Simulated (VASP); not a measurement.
# TlCl (Fm-3m): band edges, masses and strain, part 4 of 8

Aim: the gap of TlCl, the masses at its band edges and their response to strain. The start is a computed cell from the Materials Project.

VASP 6.6.1, plane waves and PAW; the level of theory is named at each step.

So far, least gap on mesh and path (eV): step 3 (bands on a dense mesh, LDA) 2.14; step 5 (bands with spin-orbit coupling, LDA, spin-orbit coupling) 1.99.

**7. Dielectric tensor, Born charges and zone-centre modes**

This step: LDA; plane waves and PAW (Tl_d, Cl) (VASP 6.6.1).

Perturbation theory gives the screening, the Born charges and the zone-centre modes; it wants a tight threshold.

Contents of INCAR:

```
SYSTEM = TlCl
PREC = Accurate
ENCUT = 400
EDIFF = 1E-08
NELM = 100
ISMEAR = 0
SIGMA = 0.02
LREAL = .FALSE.
ALGO = Normal
GGA = CA
NBANDS = 16
LORBIT = 11
LWAVE = .FALSE.
LCHARG = .FALSE.
KPAR = 4
IBRION = 8
LEPSILON = .TRUE.
```

Contents of POSCAR:

```
TlCl
1.0
    0.0000000000      3.2195510000      3.2195510000
    3.2195510000      0.0000000000      3.2195510000
    3.2195510000      3.2195510000      0.0000000000
Tl Cl
1 1
Direct
    0.0000000000      0.0000000000      0.0000000000
    0.5000000000      0.5000000000      0.5000000000
```

Contents of KPOINTS:

```
Automatic mesh
0
Gamma
10 10 10
0 0 0
```

The projector-augmented-wave data sets are Tl_d and Cl (LDA family, release 64).

Command:

```
$ mpirun -np 4 vasp_std
```

The program printed:

```text
[... set-up lines as in an earlier step ...]
 entering main loop
       N       E                     dE             d eps       ncg     rms          rms(c)
DAV:   1     0.805702312999E+02    0.80570E+02   -0.85964E+03  1616   0.869E+02
DAV:   2    -0.390377048701E+01   -0.84474E+02   -0.82088E+02  1880   0.201E+02
DAV:   3    -0.721734543220E+01   -0.33136E+01   -0.33086E+01  1768   0.362E+01
DAV:   4    -0.724221010802E+01   -0.24865E-01   -0.24863E-01  2080   0.369E+00
DAV:   5    -0.724257817863E+01   -0.36807E-03   -0.36807E-03  1912   0.414E-01    0.326E+00
DAV:   6    -0.691729065160E+01    0.32529E+00   -0.75385E-01  1832   0.420E+00    0.206E+00
DAV:   7    -0.689786081285E+01    0.19430E-01   -0.10930E-01  1952   0.143E+00    0.116E+00
DAV:   8    -0.689474949044E+01    0.31113E-02   -0.16991E-02  1864   0.853E-01    0.234E-01
DAV:   9    -0.689419869314E+01    0.55080E-03   -0.29075E-03  1912   0.260E-01    0.886E-02
DAV:  10    -0.689431274125E+01   -0.11405E-03   -0.30290E-04  1904   0.902E-02    0.244E-02
DAV:  11    -0.689429102587E+01    0.21715E-04   -0.15075E-04  1864   0.553E-02    0.109E-02
DAV:  12    -0.689429118862E+01   -0.16275E-06   -0.97906E-06  1872   0.181E-02    0.960E-03
DAV:  13    -0.689429109505E+01    0.93577E-07   -0.17535E-06  2120   0.731E-03    0.328E-03
DAV:  14    -0.689429114060E+01   -0.45556E-07   -0.19835E-07  1912   0.258E-03    0.105E-03
DAV:  15    -0.689429112036E+01    0.20243E-07   -0.76486E-08  1824   0.150E-03    0.143E-04
DAV:  16    -0.689429112094E+01   -0.57662E-09   -0.59514E-09  1112   0.438E-04
   1 F= -.68942911E+01 E0= -.68942911E+01  d E =-.588018E-36
 Linear response reoptimize wavefunctions to high precision
DAV:   1    -0.689429112080E+01    0.13915E-09   -0.71873E-10  1384   0.181E-04
DAV:   2    -0.689429112083E+01   -0.36380E-10   -0.90462E-11  1032   0.606E-05
 Linear response G [H, r] |phi>, progress :
  Direction:   1
       N       E                     dE             d eps       ncg     rms
RMM:   1    -0.850867673741E+02   -0.85087E+02   -0.25335E+01  2640   0.780E+01
RMM:   2    -0.784529223981E+02    0.66338E+01   -0.46720E+00  2529   0.121E+01
RMM:   3    -0.785190533880E+02   -0.66131E-01   -0.94860E-02  2616   0.182E+00
RMM:   4    -0.785208634519E+02   -0.18101E-02   -0.34784E-03  2729   0.265E-01
RMM:   5    -0.785208849338E+02   -0.21482E-04   -0.12089E-04  2809   0.501E-02
RMM:   6    -0.785208844025E+02    0.53132E-06    0.13870E-05  2883   0.107E-02
RMM:   7    -0.785208841010E+02    0.30156E-06    0.32927E-05  2881   0.367E-03
RMM:   8    -0.785208870187E+02   -0.29178E-05    0.51737E-05  2415   0.220E-03
RMM:   9    -0.785208881407E+02   -0.11220E-05    0.12789E-04  2145   0.194E-03
RMM:  10    -0.785208870907E+02    0.10501E-05    0.34106E-05  2044   0.190E-03
RMM:  11    -0.785208881951E+02   -0.11044E-05    0.31674E-05  1927   0.189E-03
RMM:  12    -0.785208862450E+02    0.19501E-05    0.37008E-05  1892   0.189E-03
 Linear response G [H, r] |phi>, progress :
  Direction:   2
       N       E                     dE             d eps       ncg     rms
RMM:   1    -0.912122143979E+02   -0.91212E+02   -0.84835E+01  2651   0.778E+01
RMM:   2    -0.874258986974E+02    0.37863E+01   -0.37076E+00  2504   0.112E+01
RMM:   3    -0.874723001463E+02   -0.46401E-01   -0.75824E-02  2614   0.169E+00
RMM:   4    -0.874736183821E+02   -0.13182E-02   -0.26817E-03  2758   0.244E-01
RMM:   5    -0.874736372159E+02   -0.18834E-04   -0.64072E-05  2847   0.458E-02
RMM:   6    -0.874736386331E+02   -0.14172E-05    0.23474E-05  2900   0.970E-03
RMM:   7    -0.874736416498E+02   -0.30167E-05    0.16497E-05  2898   0.333E-03
RMM:   8    -0.874736420540E+02   -0.40418E-06   -0.40685E-04  2428   0.201E-03
RMM:   9    -0.874736423551E+02   -0.30118E-06   -0.45154E-04  2162   0.179E-03
RMM:  10    -0.874736430892E+02   -0.73406E-06   -0.45972E-04  2049   0.175E-03
RMM:  11    -0.874736415308E+02    0.15584E-05   -0.47529E-04  1951   0.174E-03
RMM:  12    -0.874736424559E+02   -0.92515E-06   -0.38768E-04  1909   0.174E-03
 Linear response G [H, r] |phi>, progress :
  Direction:   3
       N       E                     dE             d eps       ncg     rms
RMM:   1    -0.835427513708E+02   -0.83543E+02   -0.10182E+01  2558   0.776E+01
RMM:   2    -0.793018777223E+02    0.42409E+01   -0.42315E+00  2507   0.113E+01
RMM:   3    -0.793555232288E+02   -0.53646E-01   -0.91118E-02  2612   0.176E+00
RMM:   4    -0.793569062461E+02   -0.13830E-02   -0.33370E-03  2744   0.246E-01
RMM:   5    -0.793569329408E+02   -0.26695E-04   -0.25979E-04  2810   0.478E-02
RMM:   6    -0.793569247718E+02    0.81689E-05   -0.51735E-05  2877   0.105E-02
RMM:   7    -0.793569235817E+02    0.11901E-05   -0.68062E-05  2798   0.387E-03
RMM:   8    -0.793569249982E+02   -0.14165E-05   -0.17917E-04  2393   0.245E-03
RMM:   9    -0.793569233994E+02    0.15988E-05   -0.93566E-05  2158   0.220E-03
RMM:  10    -0.793569231871E+02    0.21235E-06   -0.67264E-05  1965   0.215E-03
RMM:  11    -0.793569232441E+02   -0.57086E-07   -0.83439E-05  1858   0.215E-03
RMM:  12    -0.793569256073E+02   -0.23631E-05   -0.13026E-04  1783   0.215E-03
 Linear response to external field (no local field effect), progress :
  Direction:   1
       N       E                     dE             d eps       ncg     rms          rms(c)
RMM:   1    -0.582578536586E+00   -0.58258E+00   -0.23687E+00  3027   0.341E+00
RMM:   2    -0.608130697658E+00   -0.25552E-01   -0.10759E-02  2581   0.519E-01
RMM:   3    -0.608256095494E+00   -0.12540E-03   -0.24859E-04  2536   0.721E-02
RMM:   4    -0.608257208986E+00   -0.11135E-05   -0.12422E-05  2549   0.124E-02
RMM:   5    -0.608257177049E+00    0.31937E-07   -0.70476E-07  2525   0.249E-03
RMM:   6    -0.608257174767E+00    0.22815E-08   -0.53845E-08  2236   0.558E-04
 change of polarisation eV/A/(eV/A) component  1 :     1.217     0.132     0.080
 dielectric tensor                  component  1 :     4.298     0.357     0.217
 Linear response to external field (no local field effect), progress :
  Direction:   2
       N       E                     dE             d eps       ncg     rms          rms(c)
RMM:   1    -0.929641919175E+00   -0.92964E+00   -0.42328E+00  3013   0.381E+00
RMM:   2    -0.965528135814E+00   -0.35886E-01   -0.15103E-02  2580   0.585E-01
RMM:   3    -0.965710321872E+00   -0.18219E-03   -0.29883E-04  2544   0.817E-02
RMM:   4    -0.965711890044E+00   -0.15682E-05   -0.12839E-05  2550   0.134E-02
RMM:   5    -0.965711863135E+00    0.26908E-07   -0.70801E-07  2540   0.265E-03
RMM:   6    -0.965711860528E+00    0.26073E-08   -0.53315E-08  2237   0.584E-04
 change of polarisation eV/A/(eV/A) component  2 :     0.132     1.931    -0.112
[...]
Direction:   3
       N       E                     dE             d eps       ncg     rms          rms(c)
RMM:   1    -0.678241009670E+00   -0.67824E+00   -0.29798E+00  2914   0.347E+00
RMM:   2    -0.704383103444E+00   -0.26142E-01   -0.13537E-02  2578   0.554E-01
RMM:   3    -0.704529762614E+00   -0.14666E-03   -0.26476E-04  2520   0.757E-02
RMM:   4    -0.704531306046E+00   -0.15434E-05   -0.12303E-05  2539   0.127E-02
RMM:   5    -0.704531281878E+00    0.24168E-07   -0.66531E-07  2550   0.255E-03
RMM:   6    -0.704531280452E+00    0.14263E-08   -0.50793E-08  2208   0.557E-04
 change of polarisation eV/A/(eV/A) component  3 :     0.080    -0.112     1.409
 dielectric tensor                  component  3 :     0.217    -0.303     4.820
 Linear response to external field, progress :
  Direction:   1
       N       E                     dE             d eps       ncg     rms          rms(c)
RMM:   1    -0.730282381009E+00   -0.73028E+00   -0.31951E+00  6408   0.356E+00
RMM:   2    -0.759347239627E+00   -0.29065E-01   -0.13130E-02  5602   0.553E-01    0.166E+00
RMM:   3    -0.671754780556E+00    0.87592E-01   -0.97880E-02  4806   0.174E+00    0.772E-01
RMM:   4    -0.680052695150E+00   -0.82979E-02   -0.55841E-02  5391   0.126E+00    0.258E-01
RMM:   5    -0.693031747889E+00   -0.12979E-01   -0.17241E-03  5461   0.280E-01    0.369E-02
RMM:   6    -0.693578144241E+00   -0.54640E-03   -0.76530E-05  5549   0.480E-02    0.163E-02
RMM:   7    -0.694223587526E+00   -0.64544E-03   -0.54537E-06  5400   0.137E-02    0.508E-03
RMM:   8    -0.694291058130E+00   -0.67471E-04   -0.25034E-07  5578   0.278E-03    0.179E-03
RMM:   9    -0.694296437925E+00   -0.53798E-05   -0.23713E-07  5593   0.221E-03    0.418E-04
RMM:  10    -0.694292044656E+00    0.43933E-05    0.25062E-08  5235   0.751E-04    0.244E-04
RMM:  11    -0.694292681793E+00   -0.63714E-06    0.32736E-07  5044   0.294E-04    0.142E-05
RMM:  12    -0.694292415565E+00    0.26623E-06   -0.56567E-08  4114   0.969E-05    0.226E-05
RMM:  13    -0.694292413155E+00    0.24098E-08    0.20107E-07  2620   0.536E-05    0.424E-06
 change of polarisation eV/A/(eV/A) component  1 :     1.291     0.070     0.037
 dielectric tensor                  component  1 :     4.499     0.191     0.099
 Linear response to external field, progress :
  Direction:   2
       N       E                     dE             d eps       ncg     rms          rms(c)
RMM:   1    -0.730089411990E+00   -0.73009E+00   -0.31931E+00  6419   0.356E+00
RMM:   2    -0.759346660272E+00   -0.29257E-01   -0.13135E-02  5604   0.552E-01    0.166E+00
RMM:   3    -0.671750610754E+00    0.87596E-01   -0.97953E-02  4817   0.174E+00    0.772E-01
RMM:   4    -0.680052442606E+00   -0.83018E-02   -0.55909E-02  5402   0.126E+00    0.258E-01
RMM:   5    -0.693029410572E+00   -0.12977E-01   -0.17249E-03  5468   0.280E-01    0.368E-02
RMM:   6    -0.693578210748E+00   -0.54880E-03   -0.76688E-05  5558   0.480E-02    0.162E-02
RMM:   7    -0.694223163142E+00   -0.64495E-03   -0.54733E-06  5398   0.137E-02    0.509E-03
RMM:   8    -0.694290632838E+00   -0.67470E-04   -0.25833E-07  5588   0.279E-03    0.180E-03
RMM:   9    -0.694296124465E+00   -0.54916E-05   -0.26141E-07  5575   0.221E-03    0.418E-04
RMM:  10    -0.694291651273E+00    0.44732E-05   -0.13953E-07  5266   0.759E-04    0.247E-04
RMM:  11    -0.694292350521E+00   -0.69925E-06   -0.31270E-07  5052   0.299E-04    0.144E-05
RMM:  12    -0.694292095586E+00    0.25493E-06   -0.25676E-07  4159   0.993E-05    0.233E-05
RMM:  13    -0.694292088322E+00    0.72642E-08   -0.14787E-07  2621   0.544E-05    0.457E-06
 change of polarisation eV/A/(eV/A) component  2 :     0.037     1.291    -0.001
 dielectric tensor                  component  2 :     0.101     4.499    -0.004
 Linear response to external field, progress :
  Direction:   3
       N       E                     dE             d eps       ncg     rms          rms(c)
RMM:   1    -0.730089591088E+00   -0.73009E+00   -0.31931E+00  6420   0.357E+00
RMM:   2    -0.759347846200E+00   -0.29258E-01   -0.13140E-02  5603   0.552E-01    0.166E+00
RMM:   3    -0.671750475459E+00    0.87597E-01   -0.97947E-02  4817   0.174E+00    0.772E-01
RMM:   4    -0.680052431537E+00   -0.83020E-02   -0.55912E-02  5403   0.126E+00    0.258E-01
RMM:   5    -0.693029452680E+00   -0.12977E-01   -0.17245E-03  5470   0.280E-01    0.368E-02
RMM:   6    -0.693578313447E+00   -0.54886E-03   -0.76684E-05  5549   0.480E-02    0.162E-02
RMM:   7    -0.694223159979E+00   -0.64485E-03   -0.54716E-06  5399   0.137E-02    0.509E-03
RMM:   8    -0.694290592154E+00   -0.67432E-04   -0.26050E-07  5572   0.279E-03    0.179E-03
RMM:   9    -0.694296127982E+00   -0.55358E-05   -0.26706E-07  5599   0.221E-03    0.418E-04
RMM:  10    -0.694291645210E+00    0.44828E-05   -0.17805E-07  5232   0.759E-04    0.247E-04
RMM:  11    -0.694292345911E+00   -0.70070E-06   -0.82774E-07  5070   0.300E-04    0.145E-05
RMM:  12    -0.694292092454E+00    0.25346E-06   -0.32079E-07  4120   0.995E-05    0.233E-05
RMM:  13    -0.694292082105E+00    0.10349E-07   -0.14512E-07  2664   0.545E-05    0.460E-06
 change of polarisation eV/A/(eV/A) component  3 :    -0.003     0.027     1.291
 dielectric tensor                  component  3 :    -0.008     0.072     4.499
 Linear response DOF=           2
 Linear response progress:
  Degree of freedom:   1/  2
       N       E                     dE             d eps       ncg     rms          rms(c)
RMM:   1    -0.341164891520E+00   -0.34116E+00   -0.25174E-01  5357   0.353E+00
RMM:   2    -0.342231604925E+00   -0.10667E-02   -0.29319E-03  5053   0.410E-01    0.354E-02
RMM:   3    -0.342014723348E+00    0.21688E-03   -0.52768E-05  5788   0.528E-02    0.193E-02
RMM:   4    -0.341741752264E+00    0.27297E-03   -0.65779E-06  5740   0.162E-02    0.332E-03
RMM:   5    -0.341747682741E+00   -0.59305E-05   -0.16795E-07  6108   0.272E-03    0.179E-03
RMM:   6    -0.341757200041E+00   -0.95173E-05   -0.10693E-07  5810   0.200E-03    0.455E-04
RMM:   7    -0.341758563503E+00   -0.13635E-05   -0.44380E-09  6191   0.391E-04    0.244E-04
RMM:   8    -0.341760663246E+00   -0.20997E-05   -0.34704E-09  5880   0.279E-04    0.292E-05
RMM:   9    -0.341760336830E+00    0.32642E-06   -0.15923E-09  6407   0.664E-05    0.889E-06
RMM:  10    -0.341760308243E+00    0.28586E-07   -0.15403E-09  6195   0.364E-05    0.210E-06
RMM:  11    -0.341760305888E+00    0.23549E-08   -0.15915E-09  5946   0.316E-05    0.514E-07
 first order change of Fermi-energy  -0.51933E-04
 force on displaced ion       1 direction 1 :  -0.289   0.000   0.000
 Born effective charge ion    1 direction 1 :   1.839   0.000   0.000
 Linear response progress:
  Degree of freedom:   2/  2
       N       E                     dE             d eps       ncg     rms          rms(c)
RMM:   1    -0.193360598703E+00   -0.19336E+00    0.35056E-02  6864   0.211E+00
RMM:   2    -0.192436687468E+00    0.92391E-03   -0.23577E-03  5125   0.238E-01    0.531E-02
RMM:   3    -0.192811231397E+00   -0.37454E-03   -0.74603E-05  5169   0.426E-02    0.280E-02
RMM:   4    -0.193182081294E+00   -0.37085E-03   -0.41363E-05  4995   0.275E-02    0.817E-03
RMM:   5    -0.193130185586E+00    0.51896E-04   -0.30239E-06  5481   0.852E-03    0.203E-03
RMM:   6    -0.193145851203E+00   -0.15666E-04   -0.16685E-07  5267   0.167E-03    0.945E-04
RMM:   7    -0.193144553930E+00    0.12973E-05   -0.72688E-09  5536   0.496E-04    0.384E-04
RMM:   8    -0.193145863662E+00   -0.13097E-05   -0.61230E-09  5416   0.305E-04    0.614E-05
RMM:   9    -0.193145652158E+00    0.21150E-06   -0.14836E-09  5593   0.886E-05    0.185E-05
RMM:  10    -0.193145572650E+00    0.79508E-07   -0.57958E-10  5621   0.374E-05    0.516E-06
RMM:  11    -0.193145601112E+00   -0.28462E-07    0.27629E-08  5438   0.245E-05    0.114E-06
RMM:  12    -0.193145596542E+00    0.45697E-08    0.41558E-08  3836   0.224E-05    0.240E-07
 first order change of Fermi-energy   0.16255E-02
 force on displaced ion       2 direction 1 :  -0.247   0.000   0.000
 Born effective charge ion    2 direction 1 :  -1.840   0.000   0.000
 Born effective charges drift removed
 Linear response finished
```

Run time: 2.3 min. Hardware: 4 MPI ranks of Intel Xeon 6975P-C (Granite Rapids), shared host; peak memory 1.3 GiB.

OUTCAR, selected parts (step 7):

```text
   k-points           NKPTS =     47   k-points in BZ     NKDIM =     47   number of bands    NBANDS=     16

   NELECT =      20.0000    total number of electrons

  Total       -1.0689475     -1.0689475     -1.0689475      0.0000000      0.0000000      0.0000000
  in kB      -25.6596683    -25.6596683    -25.6596683      0.0000000      0.0000000      0.0000000
  external PRESSURE =     -25.6596683 kB  Pullay stress =       0.0000000 kB

 MACROSCOPIC STATIC DIELECTRIC TENSOR (including local field effects in DFT)
 ------------------------------------------------------
           4.498797     0.000000    -0.000000
           0.000000     4.498797    -0.000000
          -0.000000     0.000000     4.498797
 ------------------------------------------------------

 PIEZOELECTRIC TENSOR (including local field effects)  for field in x, y, z        (C/m^2)
          XX          YY          ZZ          XY          YZ          ZX
  --------------------------------------------------------------------------------
  x     0.00000     0.00000     0.00000     0.00000     0.00000     0.00000
  y     0.00000     0.00000     0.00000     0.00000     0.00000     0.00000
  z     0.00000     0.00000     0.00000     0.00000     0.00000     0.00000

 BORN EFFECTIVE CHARGES (including local field effects) (in |e|, cummulative output)
 ---------------------------------------------------------------------------------
 ion    1
    1     1.83983     0.00000     0.00000
    2     0.00000     1.83983     0.00000
    3     0.00000     0.00000     1.83983
 ion    2
    1    -1.83983     0.00000     0.00000
    2     0.00000    -1.83983     0.00000
    3     0.00000     0.00000    -1.83983

 Eigenvectors and eigenvalues of the dynamical matrix
 ----------------------------------------------------

   1 f  =    1.431765 THz     8.996045 2PiTHz   47.758539 cm-1     5.921301 meV
             X         Y         Z           dx          dy          dz
      0.000000  0.000000  0.000000     0.000000    0.411415    0.000000
      3.219551  3.219551  3.219551     0.000000   -0.911448    0.000000

   2 f  =    1.431765 THz     8.996045 2PiTHz   47.758539 cm-1     5.921301 meV
             X         Y         Z           dx          dy          dz
      0.000000  0.000000  0.000000    -0.411415    0.000000    0.000000
      3.219551  3.219551  3.219551     0.911448    0.000000    0.000000

   3 f  =    1.431765 THz     8.996045 2PiTHz   47.758539 cm-1     5.921301 meV
             X         Y         Z           dx          dy          dz
      0.000000  0.000000  0.000000     0.000000    0.000000   -0.411415
      3.219551  3.219551  3.219551     0.000000    0.000000    0.911448

   4 f/i=    0.042053 THz     0.264227 2PiTHz    1.402741 cm-1     0.173918 meV
             X         Y         Z           dx          dy          dz
      0.000000  0.000000  0.000000     0.000000   -0.911448    0.000000
      3.219551  3.219551  3.219551     0.000000   -0.411415    0.000000

   5 f/i=    0.042053 THz     0.264227 2PiTHz    1.402741 cm-1     0.173918 meV
             X         Y         Z           dx          dy          dz
      0.000000  0.000000  0.000000     0.911448    0.000000    0.000000
      3.219551  3.219551  3.219551     0.411415    0.000000    0.000000

   6 f/i=    0.042053 THz     0.264227 2PiTHz    1.402741 cm-1     0.173918 meV
             X         Y         Z           dx          dy          dz
      0.000000  0.000000  0.000000     0.000000    0.000000    0.911448
      3.219551  3.219551  3.219551     0.000000    0.000000    0.411415

 MACROSCOPIC STATIC DIELECTRIC TENSOR IONIC CONTRIBUTION
 ------------------------------------------------------
          34.143189     0.000000     0.000000
           0.000000    34.143189     0.000000
           0.000000     0.000000    34.143189
 ------------------------------------------------------

 ELASTIC MODULI CONTR FROM IONIC RELAXATION (kBar)
 Direction    XX          YY          ZZ          XY          YZ          ZX
 --------------------------------------------------------------------------------
 XX           0.0000      0.0000      0.0000      0.0000      0.0000      0.0000
 YY           0.0000      0.0000      0.0000      0.0000      0.0000      0.0000
 ZZ           0.0000      0.0000      0.0000      0.0000      0.0000      0.0000
 XY           0.0000      0.0000      0.0000      0.0000      0.0000      0.0000
 YZ           0.0000      0.0000      0.0000      0.0000      0.0000      0.0000
 ZX           0.0000      0.0000      0.0000      0.0000      0.0000      0.0000
 --------------------------------------------------------------------------------

 PIEZOELECTRIC TENSOR IONIC CONTR  for field in x, y, z        (C/m^2)
          XX          YY          ZZ          XY          YZ          ZX
  --------------------------------------------------------------------------------
  x     0.00000     0.00000     0.00000     0.00000     0.00000     0.00000
  y     0.00000     0.00000     0.00000     0.00000     0.00000     0.00000
  z     0.00000     0.00000     0.00000     0.00000     0.00000     0.00000

[... 8 parts as in an earlier step ...]

[... 3 further parts left out ...]
```

Energies printed during the response cycles are not total energies of the cell. The dielectric response converges more slowly with the mesh than energies do, so tensor and charges may still move on a finer one.

This step gave:

```
bands                          : 16
irreducible k-points           : 47
pressure of the cell           : -2.566 GPa
largest force of the cell      : 0 eV/Å
Fermi energy                   : 1.510 eV
gap on the k-mesh              : 2.144 eV
least direct gap on the k-mesh : 2.144 eV
```

Electronic dielectric tensor with local fields:

```
4.50 0.00 0.00
0.00 4.50 0.00
0.00 0.00 4.50
```

Ionic part of the static dielectric tensor:

```
34.14  0.00  0.00
 0.00 34.14  0.00
 0.00  0.00 34.14
```

Born effective charge (e), principal values of the symmetric part by kind of site:

| atom | atoms with these values | low | middle | high | mean |
| --- | --- | --- | --- | --- | --- |
| Tl1 | 1 | 1.84 | 1.84 | 1.84 | 1.84 |
| Cl2 | 1 | -1.84 | -1.84 | -1.84 | -1.84 |

In full for Tl1:

```
1.84 0.00 0.00
0.00 1.84 0.00
0.00 0.00 1.84
```

Lines of the infrared spectrum (strongest = 100):

| position (cm⁻¹) | lines merged | squared mode dipole, relative |
| --- | --- | --- |
| 48 | 3 | 100 |

[end of part 4 of 8]

[Lines on the potential files, build, host, timing and source positions are cut from VASP's logs without a mark.]

[Logs are printed without paths, hosts, clocks, repeated set-up lines and the standing remarks that a program may print on its own settings, such as how far it seeks lower states.]

[Hosts, paths, dates, database ids (printed as entryN), source tags and the programs' standing remarks are cut or masked in the printed files.]

[In band tables of VASP the shares of atoms and orbitals are scaled to a sum of 1 inside the atoms' spheres.]

[Gaps and slopes under strain along one axis are those of the sampled path and mesh points; where strain splits equal valleys, another of them can be the edge.]
